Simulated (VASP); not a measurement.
# TiHg (P4/mmm) in VASP: further runs, part 2 of 2

VASP 6.6.1. Earlier steps stand in the parts before.

**4. Single point, PBEsol (strain +0.050 along x and y, -0.050 along z)**

Input file INCAR:

```
PREC = Accurate
ENCUT = 520
EDIFF = 1E-6
ISMEAR = 0
SIGMA = 0.15
LREAL = F
LASPH = T
NELM = 80
ALGO = Fast
ISIF = 2
LWAVE = F
LCHARG = F
GGA = PS
NBANDS = 19
```

Input file KPOINTS:

```
Automatic mesh
0
Gamma
  16 16 12
```

Input file POSCAR:

```
TiHg
1.0
    3.1594500000      0.0000000000      0.0000000000
    0.0000000000      3.1594500000      0.0000000000
    0.0000000000      0.0000000000      3.8389500000
Ti Hg
1 1
Direct
    0.5000000000      0.5000000000      0.5000000000
    0.0000000000      0.0000000000      0.0000000000
```

Potentials or basis: VASP PAW PBE potentials, release 64 (Ti_sv, Hg).

Command:

```bash
$ cat potpaw_PBE.64/Ti_sv/POTCAR potpaw_PBE.64/Hg/POTCAR > POTCAR
$ mpirun -np 1 vasp_std > vasp.out
```

OUTCAR:

```text
PREC = Accurate
   ENCUT = 520
   EDIFF = 1E-6
   ISMEAR = 0
   LREAL = F
   LASPH = T
   NELM = 80
   ISIF = 2
   GGA = PS

 ion  position               nearest neighbor table
   1  0.500  0.500  0.500-   2 2.95   2 2.95   2 2.95   2 2.95   2 2.95   2 2.95   2 2.95   2 2.95

   2  0.000  0.000  0.000-   1 2.95   1 2.95   1 2.95   1 2.95   1 2.95   1 2.95   1 2.95   1 2.95

  LATTYP: Found a simple tetragonal cell.
 ALAT       =     3.1594500000
 C/A-ratio  =     1.2150690785

  Lattice vectors:

 A1 = (   3.1594500000,   0.0000000000,   0.0000000000)
 A2 = (   0.0000000000,   3.1594500000,   0.0000000000)
 A3 = (   0.0000000000,   0.0000000000,   3.8389500000)

Analysis of symmetry for initial positions (statically):
=====================================================================
 Subroutine PRICEL returns:
 Original cell was already a primitive cell.

 Routine SETGRP: Setting up the symmetry group for a
 simple tetragonal supercell.

 Subroutine GETGRP returns: Found 16 space group operations
 (whereof 16 operations were pure point group operations)
 out of a pool of 16 trial point group operations.

The static configuration has the point symmetry D_4h.

Analysis of symmetry for dynamics (positions and initial velocities):
=====================================================================
 Subroutine PRICEL returns:
 Original cell was already a primitive cell.

 Routine SETGRP: Setting up the symmetry group for a
 simple tetragonal supercell.

 Subroutine GETGRP returns: Found 16 space group operations
 (whereof 16 operations were pure point group operations)
 out of a pool of 16 trial point group operations.

The dynamic configuration has the point symmetry D_4h.

 Subroutine INISYM returns: Found 16 space group operations
 (whereof 16 operations are pure point group operations),
 and found     1 'primitive' translations

[... 111 lines left out ...]
   IALGO  =     68    algorithm
   IMIX   =      4    mixing-type and parameters
     AMIX     =   0.40;   BMIX     =  1.00
     AMIX_MAG =   1.60;   BMIX_MAG =  1.00
  volume/ion in A,a.u.               =      19.16       129.30
  Fermi-wavevector in a.u.,A,eV,Ry     =   1.400662  2.646868 26.692656  1.961855
  Thomas-Fermi vector in A             =   2.523601
   LORBIT       =      0    0 simple, 1 ext, 2 COOP (PROOUT), +10 PAW based schemes
   GGA     = PS    functional components
   LHFCALC =     F    Hartree Fock is set to
   AEXX    =    0.0000 exact exchange contribution
   IVDW    =     0    specifies the selected vdW correction
   LEPSILON=     F    determine dielectric tensor
   LRPA    =     F    only Hartree local field effects (RPA)
 non-spin polarized calculation
 RMM-DIIS sequential band-by-band and
 Gauss-broadening in eV      SIGMA  =   0.15
  energy-cutoff  :      520.00
  volume of cell :       38.32
 maximum number of plane-waves:      1064
 NGX is ok and might be reduce to    24
   NGX = 11   NGY = 11   NGZ = 15

 number of electron      23.9999996 magnetization

 Free energy of the ion-electron system (eV)
  ---------------------------------------------------
  ext. energy  EPLUGINS =         0.00000000
  ---------------------------------------------------
  free energy    TOTEN  =        -9.08941824 eV

  energy without entropy =       -9.05508351  energy(sigma->0) =       -9.07225087

 E-fermi :   5.8389     XC(G=0): -11.7054

 val. band max:        5.8368992218   @ k =   0.3125   0.0625   0.5000
 cond. band min:       5.8399601728   @ k =   0.4375   0.1250   0.1667
 fundamental gap:      0.0030609510
 Fermi energy:         5.8389417912

 k-point     1 :       0.0000    0.0000    0.0000
  band No.  band energies     occupation
      1     -51.1578      2.00000
      2     -27.5993      2.00000
      3     -27.3711      2.00000
      4     -27.3711      2.00000
      5      -3.1414      2.00000
      6      -2.3094      2.00000
[... 505 lines left out ...]
      6      -1.7062      2.00000
[... 11 lines left out ...]
     18      15.0669      0.00000
     19      16.2903      0.00000

 [... further k-points ...]

------------------------ aborting loop because EDIFF is reached ----------------------------------------

  FORCE on cell =-STRESS in cart. coord.  units (eV):
  Direction    XX          YY          ZZ          XY          YZ          ZX
  --------------------------------------------------------------------------------------
  -------------------------------------------------------------------------------------
  Total       -1.7735798     -1.7735798     -1.1888867      0.0000000      0.0000000      0.0000000
  in kB      -74.1525149    -74.1525149    -49.7067793      0.0000000      0.0000000      0.0000000
  external PRESSURE =     -66.0039364 kB  Pullay stress =       0.0000000 kB

 VOLUME and BASIS-vectors are now :
 -----------------------------------------------------------------------------
  energy-cutoff  :      520.00
  volume of cell :       38.32
      direct lattice vectors                 reciprocal lattice vectors
     3.159450000  0.000000000  0.000000000     0.316510785  0.000000000  0.000000000
     0.000000000  3.159450000  0.000000000     0.000000000  0.316510785  0.000000000
     0.000000000  0.000000000  3.838950000     0.000000000  0.000000000  0.260487894

 POSITION                                       TOTAL-FORCE (eV/Angst)
 -----------------------------------------------------------------------------------
      1.57973      1.57973      1.91948         0.000000      0.000000      0.000000
      0.00000      0.00000      0.00000         0.000000      0.000000      0.000000
 -----------------------------------------------------------------------------------
    total drift:                                0.000000      0.000000     -0.000000

  FREE ENERGIE OF THE ION-ELECTRON SYSTEM (eV)
  ---------------------------------------------------
  free  energy   TOTEN  =        -9.0894182405 eV

  energy  without entropy=       -9.0550835067  energy(sigma->0) =       -9.07225087
```

stdout:

```text
POSCAR found type information on POSCAR TiHg
 POSCAR found :  2 types and       2 ions
 scaLAPACK will be used
 -----------------------------------------------------------------------------
|                                                                             |
|                                                                             |
[... 26 lines left out ...]
WARNING in EDDRMM: call to ZHEGV failed, returncode =   6  3     11
WARNING in EDDRMM: call to ZHEGV failed, returncode =   6  3      5
WARNING in EDDRMM: call to ZHEGV failed, returncode =   6  3     17
WARNING in EDDRMM: call to ZHEGV failed, returncode =   8  4     18
WARNING in EDDRMM: call to ZHEGV failed, returncode =   8  4      5
WARNING in EDDRMM: call to ZHEGV failed, returncode =   6  3     14
WARNING in EDDRMM: call to ZHEGV failed, returncode =   6  3      7
WARNING in EDDRMM: call to ZHEGV failed, returncode =   8  4      5
```

Wall time 7.3 min (1 thread of Oxide Virtual Turin-like, shared host); peak memory 0.31 GiB.

What came out:

* Free energy: -9.0894 eV
* Pressure: -6.6 GPa
* Band gap on the k mesh: zero (bands 12 and 13 overlap by 0.92 eV)

Stress tensor (GPa, compression positive):
```
-7.42  0.00  0.00
 0.00 -7.42  0.00
 0.00  0.00 -4.97
```

Caveat: the cell differs from its parent crystal (strain +0.050 along x and y, -0.050 along z); the cell stands under tension; the PAW data sets were made with another functional, which shifts forces and pressure a little; spin-orbit coupling is left out, which moves the levels of the heavy elements.

**5. The runs side by side**

```tsv
cell	gap on the mesh (eV)	pressure (GPa)
a = 3.084, b = 3.084, c = 3.940 Å, 2 atoms	none	-4.7
a = 3.009, b = 3.009, c = 4.243 Å, 2 atoms	none	-7.3
a = 3.159, b = 3.159, c = 3.839 Å, 2 atoms	none	-6.6
```

Alike in all rows: task single point; level PBEsol; potentials or basis VASP PAW PBE potentials, release 64 (Ti_sv, Hg); no spin polarisation; k mesh 16 × 16 × 12; cutoff (eV) 520; smearing gaussian 0.15 eV.

Caveats: the cell stands under tension; the PAW data sets were made with another functional, which shifts forces and pressure a little; spin-orbit coupling is left out, which moves the levels of the heavy elements.

Total energies depend on the potentials used, so only differences within one code and one set of settings carry meaning.
